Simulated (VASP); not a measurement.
# TbSe (Fm-3m) in VASP: notebook

The runs below take TbSe through single point, with LDA, PBEsol.

Program: VASP 6.6.1. These are calculated values, not measurements. Logs are shortened: lines on timing, memory, paths and dates and some standing lists are left out, and cuts for length are marked.

## Step 1: The cell of the first run

It takes space group Fm-3m (No. 225, cubic). Conventional cell: a = 5.741 Å, b = 5.741 Å, c = 5.741 Å, α = 90.00°, β = 90.00°, γ = 90.00°. Tb (site symmetry m-3m) has 6 Se at 2.87 Å within 3.8 Å. Within 3.8 Å of Se (site symmetry m-3m) lie 6 Tb at 2.87 Å.

## Step 2: Single point, LDA, collinear spin, ferromagnetic start

INCAR reads:

```
PREC     = Accurate       # precision mode
ENCUT    = 520            # plane-wave cutoff, eV
EDIFF    = 1E-6           # SCF threshold, eV
ISMEAR   = -1             # smearing method
SIGMA    = 0.05           # smearing width, eV
LREAL    = F              # projectors in reciprocal space
LASPH    = T              # aspherical terms in the spheres
NELM     = 150            # most SCF steps
ALGO     = Normal         # electronic algorithm
ISIF     = 2              # what is computed and relaxed
LWAVE    = F              # write WAVECAR
LCHARG   = F              # write CHGCAR
ISPIN    = 2              # spin polarisation
MAGMOM   = 6 0            # initial moments
LORBIT   = 11             # projections on sites
LMAXMIX  = 6              # l up to which the mixer works
GGA      = CA             # functional
NBANDS   = 24             # bands
```

KPOINTS reads:

```
Automatic mesh
0
Gamma
  11 11 11
```

POSCAR reads:

```
TbSe
1.0
    0.0000000000      2.8705000000      2.8705000000
    2.8705000000      0.0000000000      2.8705000000
    2.8705000000      2.8705000000      0.0000000000
Tb Se
1 1
Direct
    0.0000000000      0.0000000000      0.0000000000
    0.5000000000      0.5000000000      0.5000000000
```

Potentials or basis: VASP PAW PBE potentials, release 64 (Tb, Se).

On the command line:

```bash
$ cat potpaw_PBE.64/Tb/POTCAR potpaw_PBE.64/Se/POTCAR > POTCAR
$ mpirun -np 1 vasp_std > vasp.out
```

OUTCAR:

```text
PREC = Accurate
   ENCUT = 520
   EDIFF = 1E-6
   ISMEAR = -1
   LREAL = F
   LASPH = T
   NELM = 150
   ISIF = 2
   ISPIN = 2
   LORBIT = 11
   GGA = CA

 ion  position               nearest neighbor table
   1  0.000  0.000  0.000-   2 2.87   2 2.87   2 2.87   2 2.87   2 2.87   2 2.87
   2  0.500  0.500  0.500-   1 2.87   1 2.87   1 2.87   1 2.87   1 2.87   1 2.87

  LATTYP: Found a face centered cubic cell.
 ALAT       =     5.7410000000

  Lattice vectors:

 A1 = (   0.0000000000,   2.8705000000,   2.8705000000)
 A2 = (   2.8705000000,   0.0000000000,   2.8705000000)
 A3 = (   2.8705000000,   2.8705000000,   0.0000000000)

Analysis of symmetry for initial positions (statically):
=====================================================================
 Subroutine PRICEL returns:
 Original cell was already a primitive cell.

 Routine SETGRP: Setting up the symmetry group for a
 face centered cubic supercell.

 Subroutine GETGRP returns: Found 48 space group operations
 (whereof 48 operations were pure point group operations)
 out of a pool of 48 trial point group operations.

The static configuration has the point symmetry O_h .

Analysis of symmetry for dynamics (positions and initial velocities):
=====================================================================
 Subroutine PRICEL returns:
 Original cell was already a primitive cell.

 Routine SETGRP: Setting up the symmetry group for a
 face centered cubic supercell.

 Subroutine GETGRP returns: Found 48 space group operations
 (whereof 48 operations were pure point group operations)
 out of a pool of 48 trial point group operations.

The dynamic configuration has the point symmetry O_h .

Analysis of structural, dynamic, and magnetic symmetry:
=====================================================================
 Subroutine PRICEL returns:
 Original cell was already a primitive cell.

 Routine SETGRP: Setting up the symmetry group for a
 face centered cubic supercell.

 Subroutine GETGRP returns: Found 48 space group operations
 (whereof 48 operations were pure point group operations)
 out of a pool of 48 trial point group operations.

The overall configuration has the point symmetry O_h .

 Subroutine INISYM returns: Found 48 space group operations
 (whereof 48 operations are pure point group operations),
 and found     1 'primitive' translations

----------------------------------------------------------------------------------------

                                     Primitive cell
[... 108 lines left out ...]
   IALGO  =     38    algorithm
   IMIX   =      4    mixing-type and parameters
     AMIX     =   0.40;   BMIX     =  1.00
     AMIX_MAG =   1.60;   BMIX_MAG =  1.00
  volume/ion in A,a.u.               =      23.65       159.61
  Fermi-wavevector in a.u.,A,eV,Ry     =   1.323591  2.501225 23.835969  1.751894
  Thomas-Fermi vector in A             =   2.453188
   LORBIT       =     11    0 simple, 1 ext, 2 COOP (PROOUT), +10 PAW based schemes
   GGA     = CA    functional components
   LHFCALC =     F    Hartree Fock is set to
   AEXX    =    0.0000 exact exchange contribution
   IVDW    =     0    specifies the selected vdW correction
   LEPSILON=     F    determine dielectric tensor
   LRPA    =     F    only Hartree local field effects (RPA)
 spin polarized calculation
  energy-cutoff  :      520.00
  volume of cell :       47.30
 maximum number of plane-waves:      1303
   NGX = 15   NGY = 15   NGZ = 15

 number of electron      24.9999996 magnetization       5.5394728

 Free energy of the ion-electron system (eV)
  ---------------------------------------------------
  ext. energy  EPLUGINS =         0.00000000
  ---------------------------------------------------
  free energy    TOTEN  =       -17.88653866 eV

  energy without entropy =      -17.78383066  energy(sigma->0) =      -17.83518466

 E-fermi :   5.0220     XC(G=0): -10.8467

 val. band max:        5.0208774849   @ k =  -0.3636   0.1818   0.0000
 cond. band min:       5.0249345821   @ k =  -0.3636   0.2727   0.0000
 fundamental gap:      0.0040570971
 Fermi energy:         5.0220263483

 spin component 1

 k-point     1 :       0.0000    0.0000    0.0000
  band No.  band energies     occupation
      1     -40.8735      1.00000
      2     -17.6971      1.00000
      3     -17.6971      1.00000
      4     -17.6971      1.00000
      5      -9.7160      1.00000
      6       0.8221      1.00000
[... 637 lines left out ...]
     23      13.9104      0.00000
     24      15.4344      0.00000

 [... further k-points ...]

 spin component 2

 k-point     1 :       0.0000    0.0000    0.0000
  band No.  band energies     occupation
      1     -38.6212      1.00000
      2     -16.0670      1.00000
      3     -16.0670      1.00000
      4     -16.0670      1.00000
      5      -9.6956      1.00000
      6       2.2196      1.00000
[... 637 lines left out ...]
     23      14.3948      0.00000
     24      15.9550      0.00000

 [... further k-points ...]
[... 5 lines left out ...]
  --------------------------------------------------------------------------------------
  -------------------------------------------------------------------------------------
  Total       -0.7485575     -0.7485575     -0.7485575      0.0000000     -0.0000000     -0.0000000
  in kB      -25.3532192    -25.3532192    -25.3532192      0.0000000     -0.0000000     -0.0000000
  external PRESSURE =     -25.3532192 kB  Pullay stress =       0.0000000 kB

 VOLUME and BASIS-vectors are now :
 -----------------------------------------------------------------------------
  energy-cutoff  :      520.00
  volume of cell :       47.30
      direct lattice vectors                 reciprocal lattice vectors
     0.000000000  2.870500000  2.870500000    -0.174185682  0.174185682  0.174185682
     2.870500000  0.000000000  2.870500000     0.174185682 -0.174185682  0.174185682
     2.870500000  2.870500000  0.000000000     0.174185682  0.174185682 -0.174185682

 POSITION                                       TOTAL-FORCE (eV/Angst)
 -----------------------------------------------------------------------------------
      0.00000      0.00000      0.00000         0.000000     -0.000000     -0.000000
      2.87050      2.87050      2.87050        -0.000000      0.000000      0.000000
 -----------------------------------------------------------------------------------
    total drift:                               -0.000000      0.000000      0.000000

  FREE ENERGIE OF THE ION-ELECTRON SYSTEM (eV)
  ---------------------------------------------------
  free  energy   TOTEN  =       -17.8865386605 eV

  energy  without entropy=      -17.7838306596  energy(sigma->0) =      -17.83518466

 total charge

# of ion       s       p       d       f       tot
--------------------------------------------------
    1        2.020   5.621   0.489   8.239  16.368
    2        1.437   2.475   0.040   0.000   3.951
--------------------------------------------------
tot          3.456   8.096   0.528   8.239  20.319

 magnetization (x)

# of ion       s       p       d       f       tot
--------------------------------------------------
    1       -0.004  -0.046   0.018   5.541   5.508
    2       -0.002  -0.011  -0.004   0.000  -0.018
--------------------------------------------------
tot         -0.006  -0.057   0.013   5.541   5.491
```

stdout:

```text
POSCAR found type information on POSCAR TbSe
 POSCAR found :  2 types and       2 ions
 scaLAPACK will be used
 -----------------------------------------------------------------------------
|                                                                             |
|                                                                             |
|     You enforced a specific xc type in the INCAR file but a different       |
|     I HOPE YOU KNOW WHAT YOU ARE DOING!                                     |
|                                                                             |
 -----------------------------------------------------------------------------

 LDA part: xc-table for (Slater(with rela. corr.)+CA(PZ))
 , standard interpolation
 POSCAR, INCAR and KPOINTS ok, starting setup
 FFT: planning ... GRIDC
 FFT: planning ... GRID_SOFT
 FFT: planning ... GRID
 WAVECAR not read
 entering main loop
```

Wall time 1.7 min (1 thread of Intel Xeon 6975P-C (Granite Rapids), shared host); peak memory 0.25 GiB.

Results:

```yaml
Free_energy: -17.8865 eV
Pressure: -2.5 GPa
Net_moment: 5.54 μB per cell
Site_moments: Tb +5.51; Se -0.02 μB
Valence_electrons_inside_the_program's_atomic_spheres: Tb 16.37; Se 3.95
```

Caveat: the magnetic or orbital state may not be the lowest; the PAW data sets were made with another functional, which shifts forces and pressure a little; spin-orbit coupling is left out, which moves the levels of the heavy elements; without U or exact exchange the f levels are misplaced, which can shift volumes. The state reached can hang on the start; a lower one may exist.

## Step 3: Single point, PBEsol, collinear spin, ferromagnetic start

INCAR reads:

```
SYSTEM = TbSe
  PREC = Accurate
  ENCUT = 520
  EDIFF = 1E-6
  ISMEAR = -1
  SIGMA = 0.05
  LREAL = .FALSE.
  LASPH = .TRUE.
  NELM = 150
  ALGO = Normal
  ISIF = 2
  LWAVE = .FALSE.
  LCHARG = .TRUE.
  ISPIN = 2
  MAGMOM = 6 0
  LORBIT = 11
  LMAXMIX = 6
  GGA = PS
  LELF = .TRUE.
  LVHAR = .TRUE.
  NBANDS = 24
```

KPOINTS reads:

```
regular mesh
0
G
  11 11 11
  0 0 0
```

POSCAR is that of step 2.

Potentials or basis: VASP PAW PBE potentials, release 64 (Tb, Se).

On the command line:

```bash
$ cat potpaw_PBE.64/Tb/POTCAR potpaw_PBE.64/Se/POTCAR > POTCAR
$ mpirun -np 1 vasp_std > vasp.out
```

Wall time 2.1 min (1 thread of Intel Xeon 6975P-C (Granite Rapids), shared host); peak memory 0.28 GiB.

Results (log left out):

```
Free energy                                           : -17.6323 eV
Pressure                                              : 0.0 GPa
Net moment                                            : 5.61 μB per cell
Site moments                                          : Tb +5.54; Se -0.02 μB
Valence electrons inside the program's atomic spheres : Tb 16.36; Se 3.95
```

Levels at points of the mesh, in eV from the Fermi level:
Spin up:
```tsv
k point	band 11	band 12	band 13	band 14	band 15	band 16	band 17	band 18	band 19	band 20
(0.00, 0.00, 0.00)	-4.11	-3.67	-2.14	-2.14	-2.14	0.19	0.19	0.19	0.95	1.04
```
Spin down:
```
           k point  band 6  band 7  band 8  band 9  band 10  band 11  band 12  band 13
(0.00, 0.00, 0.00)   -2.92   -2.92   -2.92   -0.22     0.51     0.51     0.51     0.55
```

Caveat: the magnetic or orbital state may not be the lowest; the PAW data sets were made with another functional, which shifts forces and pressure a little; spin-orbit coupling is left out, which moves the levels of the heavy elements; without U or exact exchange the f levels are misplaced, which can shift volumes. The state reached can hang on the start; a lower one may exist.
